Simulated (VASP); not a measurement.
# CdAu (Pm-3m) in VASP: further runs

CdAu is run at these levels: PBEsol; tasks: single point.

Program: VASP 6.6.1. These are calculated values, not measurements. Logs are shortened: lines on timing, memory, paths and dates and some standing lists are left out, and cuts for length are marked.

### 1 The cell of the first run

Symmetry: Pm-3m, No. 221, cubic system. Conventional cell: a = 3.350 Å, b = 3.350 Å, c = 3.350 Å, α = 90.00°, β = 90.00°, γ = 90.00°. Cd (site symmetry m-3m) has 8 Au at 2.90 Å and 6 Cd at 3.35 Å within 3.8 Å. Within 3.8 Å of Au (site symmetry m-3m) lie 8 Cd at 2.90 Å and 6 Au at 3.35 Å.

### 2 Single point, PBEsol (18.80 Å³/atom)

INCAR

```
SYSTEM = CdAu
ALGO = Normal ; EDIFF = 1E-6
ENCUT = 520 ; GGA = PS
ISIF = 2 ; ISMEAR = 0
LASPH = .True. ; LCHARG = .True.
LELF = .True. ; LREAL = .False.
LVHAR = .True. ; LWAVE = .False.
NBANDS = 18 ; NELM = 60
PREC = Accurate ; SIGMA = 0.1
```

KPOINTS

```
k-points
0
Gamma
  12 12 12
  0 0 0
```

POSCAR

```
CdAu
1.0
    3.3504097669      0.0000000000      0.0000000000
    0.0000000000      3.3504097669      0.0000000000
    0.0000000000      0.0000000000      3.3504097669
Cd Au
1 1
Direct
    0.5000000000      0.5000000000      0.5000000000
    0.0000000000      0.0000000000      0.0000000000
```

Potentials or basis: VASP PAW PBE potentials, release 64 (Cd, Au).

The run is started by

```sh
$ cat potpaw_PBE.64/Cd/POTCAR potpaw_PBE.64/Au/POTCAR > POTCAR
$ mpirun -np 1 vasp_std > vasp.out
```

OUTCAR:

```text
SYSTEM = CdAu
   EDIFF = 1E-6
   ENCUT = 520
   GGA = PS
   ISIF = 2
   ISMEAR = 0
   LASPH = .True.
   LREAL = .False.
   NELM = 60
   PREC = Accurate

 ion  position               nearest neighbor table
   1  0.500  0.500  0.500-   2 2.90   2 2.90   2 2.90   2 2.90   2 2.90   2 2.90   2 2.90   2 2.90

   2  0.000  0.000  0.000-   1 2.90   1 2.90   1 2.90   1 2.90   1 2.90   1 2.90   1 2.90   1 2.90

  LATTYP: Found a simple cubic cell.
 ALAT       =     3.3504097669

  Lattice vectors:

 A1 = (   3.3504097669,   0.0000000000,   0.0000000000)
 A2 = (   0.0000000000,   3.3504097669,   0.0000000000)
 A3 = (   0.0000000000,   0.0000000000,   3.3504097669)

Analysis of symmetry for initial positions (statically):
=====================================================================
 Subroutine PRICEL returns:
 Original cell was already a primitive cell.

 Routine SETGRP: Setting up the symmetry group for a
 simple cubic supercell.

 Subroutine GETGRP returns: Found 48 space group operations
 (whereof 48 operations were pure point group operations)
 out of a pool of 48 trial point group operations.

The static configuration has the point symmetry O_h .

Analysis of symmetry for dynamics (positions and initial velocities):
=====================================================================
 Subroutine PRICEL returns:
 Original cell was already a primitive cell.

 Routine SETGRP: Setting up the symmetry group for a
 simple cubic supercell.

 Subroutine GETGRP returns: Found 48 space group operations
 (whereof 48 operations were pure point group operations)
 out of a pool of 48 trial point group operations.

The dynamic configuration has the point symmetry O_h .

 Subroutine INISYM returns: Found 48 space group operations
 (whereof 48 operations are pure point group operations),
 and found     1 'primitive' translations

----------------------------------------------------------------------------------------

                                     Primitive cell

  volume of cell :      37.6092

  direct lattice vectors                    reciprocal lattice vectors
     3.350409767  0.000000000  0.000000000     0.298470954  0.000000000  0.000000000
     0.000000000  3.350409767  0.000000000     0.000000000  0.298470954  0.000000000
     0.000000000  0.000000000  3.350409767     0.000000000  0.000000000  0.298470954

  length of vectors
     3.350409767  3.350409767  3.350409767     0.298470954  0.298470954  0.298470954

  position of ions in fractional coordinates (direct lattice)
     0.500000000  0.500000000  0.500000000
     0.000000000  0.000000000  0.000000000

  ion indices of the primitive-cell ions
   primitive index   ion index
                 1           1
                 2           2

----------------------------------------------------------------------------------------

 KPOINTS: k-points

Automatic generation of k-mesh.
 Grid dimensions read from file:
 generate k-points for:   12   12   12

 Generating k-lattice:

  Cartesian coordinates                     Fractional coordinates (reciprocal lattice)
     0.024872580  0.000000000  0.000000000     0.083333333  0.000000000  0.000000000
     0.000000000  0.024872580  0.000000000     0.000000000  0.083333333  0.000000000
     0.000000000  0.000000000  0.024872580     0.000000000  0.000000000  0.083333333

  Length of vectors
     0.024872580  0.024872580  0.024872580

  Shift w.r.t. Gamma in fractional coordinates (k-lattice)
     0.000000000  0.000000000  0.000000000

 Subroutine IBZKPT returns following result:
 ===========================================

 Found     84 irreducible k-points:

 Following reciprocal coordinates:
            Coordinates               Weight
  0.000000  0.000000  0.000000      1.000000
  0.083333  0.000000  0.000000      6.000000
  0.166667  0.000000  0.000000      6.000000
  0.250000  0.000000  0.000000      6.000000
  0.333333  0.000000  0.000000      6.000000
  0.416667  0.000000  0.000000      6.000000
[... 16 lines left out ...]
  0.333333  0.333333  0.000000     12.000000
  0.416667  0.333333  0.000000     24.000000
 [... further k-points ...]
   k-points           NKPTS =     84   k-points in BZ     NKDIM =     84   number of bands    NBANDS=     18
   number of dos      NEDOS =    301   number of ions     NIONS =      2
   total plane-waves  NPLWV =  21952
   dimension x,y,z NGX =    28 NGY =   28 NGZ =   28
   dimension x,y,z NGXF=    56 NGYF=   56 NGZF=   56
   ions per type =               1   1
   NGX,Y,Z   is equivalent  to a cutoff of  13.89, 13.89, 13.89 a.u.
   NGXF,Y,Z  is equivalent  to a cutoff of  27.79, 27.79, 27.79 a.u.
 SYSTEM =  CdAu
   PREC   = accura    normal or accurate (medium, high low for compatibility)
   ISTART =      0    job   : 0-new  1-cont  2-samecut
   ICHARG =      2    charge: 1-file 2-atom 10-const
   ISPIN  =      1    spin polarized calculation?
   LNONCOLLINEAR =      F non collinear calculations
   LSORBIT =      F    spin-orbit coupling
   LASPH  =      T    aspherical Exc in radial PAW
   ENCUT  =  520.0 eV  38.22 Ry    6.18 a.u.   6.23  6.23  6.23*2*pi/ulx,y,z
   NELM   =     60;   NELMIN=  2; NELMDL= -5     # of ELM steps
   EDIFF  = 0.1E-05   stopping-criterion for ELM
   LREAL  =      F    real-space projection
   EDIFFG = 0.1E-04   stopping-criterion for IOM
   NSW    =      0    number of steps for IOM
   IBRION =     -1    ionic relax: 0-MD 1-quasi-New 2-CG
   NFREE  =      0    steps in history (QN), initial steepest desc. (CG)
   ISIF   =      2    stress and relaxation
   ISYM   =      2    0-nonsym 1-usesym 2-fastsym
   POTIM  = 0.5000    time-step for ionic-motion
   TEBEG  =    0.0;   TEEND  =   0.0 temperature during run
   PSTRESS=    0.0 pullay stress
   NELECT =      23.0000    total number of electrons
   NUPDOWN=      -1.0000    fix difference up-down
   EMIN   =  10.00;   EMAX   =-10.00  energy-range for DOS
   EFERMI =   0.00;   METHOD = LEGACY
   ISMEAR =     0;   SIGMA  =   0.10  broadening in eV -4-tet -1-fermi 0-gaus
   EFERMI_NEDOS =   21; number of points for ismear=-14 and -15
   IALGO  =     38    algorithm
   IMIX   =      4    mixing-type and parameters
     AMIX     =   0.40;   BMIX     =  1.00
     AMIX_MAG =   1.60;   BMIX_MAG =  1.00
  volume/ion in A,a.u.               =      18.80       126.90
  Fermi-wavevector in a.u.,A,eV,Ry     =   1.389588  2.625941 26.272251  1.930956
  Thomas-Fermi vector in A             =   2.513605
   LORBIT       =      0    0 simple, 1 ext, 2 COOP (PROOUT), +10 PAW based schemes
   GGA     = PS    functional components
   LHFCALC =     F    Hartree Fock is set to
   AEXX    =    0.0000 exact exchange contribution
   IVDW    =     0    specifies the selected vdW correction
   LEPSILON=     F    determine dielectric tensor
   LRPA    =     F    only Hartree local field effects (RPA)
 non-spin polarized calculation
 Gauss-broadening in eV      SIGMA  =   0.10
  energy-cutoff  :      520.00
  volume of cell :       37.61
 maximum number of plane-waves:      1064
 NGX is ok and might be reduce to    28
   NGX = 13   NGY = 13   NGZ = 13

 number of electron      22.9999999 magnetization

 Free energy of the ion-electron system (eV)
  ---------------------------------------------------
  ext. energy  EPLUGINS =         0.00000000
  ---------------------------------------------------
  free energy    TOTEN  =        -5.46443686 eV

  energy without entropy =       -5.46165301  energy(sigma->0) =       -5.46304493

 E-fermi :   5.9275     XC(G=0): -12.1388

 val. band max:        5.9157142611   @ k =   0.3333   0.1667   0.1667
 cond. band min:       6.0506741132   @ k =   0.5000   0.4167   0.3333
 fundamental gap:      0.1349598521
 Fermi energy:         5.9275180102

 k-point     1 :       0.0000    0.0000    0.0000
  band No.  band energies     occupation
      1      -3.6805      2.00000
      2      -3.4616      2.00000
      3      -3.4616      2.00000
      4      -2.7508      2.00000
      5      -2.7508      2.00000
      6      -2.7508      2.00000
[... 10 lines left out ...]
     17      17.5778      0.00000
     18      22.1086      0.00000

 k-point     2 :       0.0833    0.0000    0.0000
  band No.  band energies     occupation
      1      -3.5711      2.00000
      2      -3.4450      2.00000
      3      -3.4216      2.00000
      4      -2.7584      2.00000
      5      -2.7584      2.00000
      6      -2.7416      2.00000
[... 10 lines left out ...]
     17      18.0445      0.00000
     18      21.8872      0.00000

 k-point     3 :       0.1667    0.0000    0.0000
  band No.  band energies     occupation
      1      -3.3986      2.00000
      2      -3.3569      2.00000
      3      -3.2014      2.00000
      4      -2.7791      2.00000
      5      -2.7791      2.00000
      6      -2.7163      2.00000
[... 10 lines left out ...]
     17      19.5179      0.00000
     18      21.4132      0.00000

 k-point     4 :       0.2500    0.0000    0.0000
  band No.  band energies     occupation
      1      -3.3333      2.00000
      2      -3.2152      2.00000
      3      -2.8069      2.00000
      4      -2.8069      2.00000
      5      -2.6812      2.00000
      6      -2.6661      2.00000
[... 375 lines left out ...]
      4      -2.8638      2.00000
      5      -2.6726      2.00000
      6       0.1941      2.00000
[... 10 lines left out ...]
     17      17.2480      0.00000
     18      18.1192      0.00000

 k-point    23 :       0.3333    0.3333    0.0000
  band No.  band energies     occupation
      1      -3.3908      2.00000
      2      -3.1983      2.00000
      3      -2.9987      2.00000
      4      -2.8812      2.00000
      5      -2.6525      2.00000
      6      -0.3412      2.00000
[... 10 lines left out ...]
     17      18.3907      0.00000
     18      19.2396      0.00000

 k-point    24 :       0.4167    0.3333    0.0000
  band No.  band energies     occupation
      1      -3.4732      2.00000
      2      -3.1990      2.00000
      3      -3.0250      2.00000
      4      -2.9486      2.00000
      5      -2.5454      2.00000
      6      -0.0297      2.00000
[... 10 lines left out ...]
     17      17.9338      0.00000
     18      18.4337      0.00000

 [... further k-points ...]
[... 5 lines left out ...]
  --------------------------------------------------------------------------------------
  -------------------------------------------------------------------------------------
  Total       -0.6431629     -0.6431629     -0.6431629      0.0000000     -0.0000000      0.0000000
  in kB      -27.3991942    -27.3991942    -27.3991942      0.0000000     -0.0000000      0.0000000
  external PRESSURE =     -27.3991942 kB  Pullay stress =       0.0000000 kB

 VOLUME and BASIS-vectors are now :
 -----------------------------------------------------------------------------
  energy-cutoff  :      520.00
  volume of cell :       37.61
      direct lattice vectors                 reciprocal lattice vectors
     3.350409767  0.000000000  0.000000000     0.298470954  0.000000000  0.000000000
     0.000000000  3.350409767  0.000000000     0.000000000  0.298470954  0.000000000
     0.000000000  0.000000000  3.350409767     0.000000000  0.000000000  0.298470954

 POSITION                                       TOTAL-FORCE (eV/Angst)
 -----------------------------------------------------------------------------------
      1.67520      1.67520      1.67520         0.000000      0.000000      0.000000
      0.00000      0.00000      0.00000         0.000000      0.000000      0.000000
 -----------------------------------------------------------------------------------
    total drift:                                0.000000      0.000000      0.000000

  FREE ENERGIE OF THE ION-ELECTRON SYSTEM (eV)
  ---------------------------------------------------
  free  energy   TOTEN  =        -5.4644368553 eV

  energy  without entropy=       -5.4616530131  energy(sigma->0) =       -5.46304493
```

Wall time 85 s (1 thread of Intel Xeon 8259CL, shared host); peak memory 0.21 GiB.

What came out:

| Property | Result |
| --- | --- |
| Free energy | -5.4644 eV |
| Pressure | -2.7 GPa |
| Band gap on the k mesh | zero (an odd number of electrons rules out a gap without spin polarisation) |

Caveat: the PAW data sets were made with another functional, which shifts forces and pressure a little; spin-orbit coupling is left out, which moves the levels of the heavy elements.

### 3 Single point, PBEsol (19.35 Å³/atom)

This run uses another cell than the first one, of 19.35 Å³/atom.

INCAR

```
SYSTEM = CdAu
PREC = Accurate
ENCUT = 520
EDIFF = 1E-7
ISMEAR = 0
SIGMA = 0.1
LREAL = .FALSE.
LASPH = .TRUE.
NELM = 60
ALGO = Fast
ISIF = 2
LWAVE = .FALSE.
LCHARG = .TRUE.
GGA = PS
LELF = .TRUE.
LVHAR = .TRUE.
NBANDS = 18
```

KPOINTS

```
regular mesh
0
G
  12 12 12
  0 0 0
```

POSCAR

```
CdAu
1.0
    3.3826272219      0.0000000000      0.0000000000
    0.0000000000      3.3826272219      0.0000000000
    0.0000000000      0.0000000000      3.3826272219
Cd Au
1 1
Direct
    0.5000000000      0.5000000000      0.5000000000
    0.0000000000      0.0000000000      0.0000000000
```

Potentials or basis: VASP PAW PBE potentials, release 64 (Cd, Au).

The run is started by

```sh
$ cat potpaw_PBE.64/Cd/POTCAR potpaw_PBE.64/Au/POTCAR > POTCAR
$ mpirun -np 1 vasp_std > vasp.out
```

Run time: 100 s. Hardware: 1 thread of Intel Xeon 8259CL, shared host; peak memory 0.2 GiB.

Results (log left out):

```
Free energy            : -5.4369 eV
Pressure               : -5.4 GPa
Band gap on the k mesh : zero (an odd number of electrons rules out a gap without spin polarisation)
```

Levels at points of the mesh, in eV from the Fermi level:
| k point | band 9 | band 10 | band 11 | band 12 | band 13 | band 14 |
| --- | --- | --- | --- | --- | --- | --- |
| (0.00, 0.00, 0.00) | -3.59 | -3.59 | -3.59 | 4.68 | 4.68 | 4.68 |
| (0.50, 0.00, 0.00) | -4.46 | -4.46 | -3.77 | -2.63 | 10.16 | 10.16 |
| (0.50, 0.50, 0.00) | -3.77 | -3.20 | -1.54 | -1.54 | 0.23 | 2.10 |
| (0.50, 0.50, 0.50) | -3.17 | -3.17 | 1.72 | 1.98 | 3.79 | 3.79 |

Caveat: the cell stands under tension; the PAW data sets were made with another functional, which shifts forces and pressure a little; spin-orbit coupling is left out, which moves the levels of the heavy elements.

The gap in the log of VASP goes by the Fermi energy; the results here count the filled bands.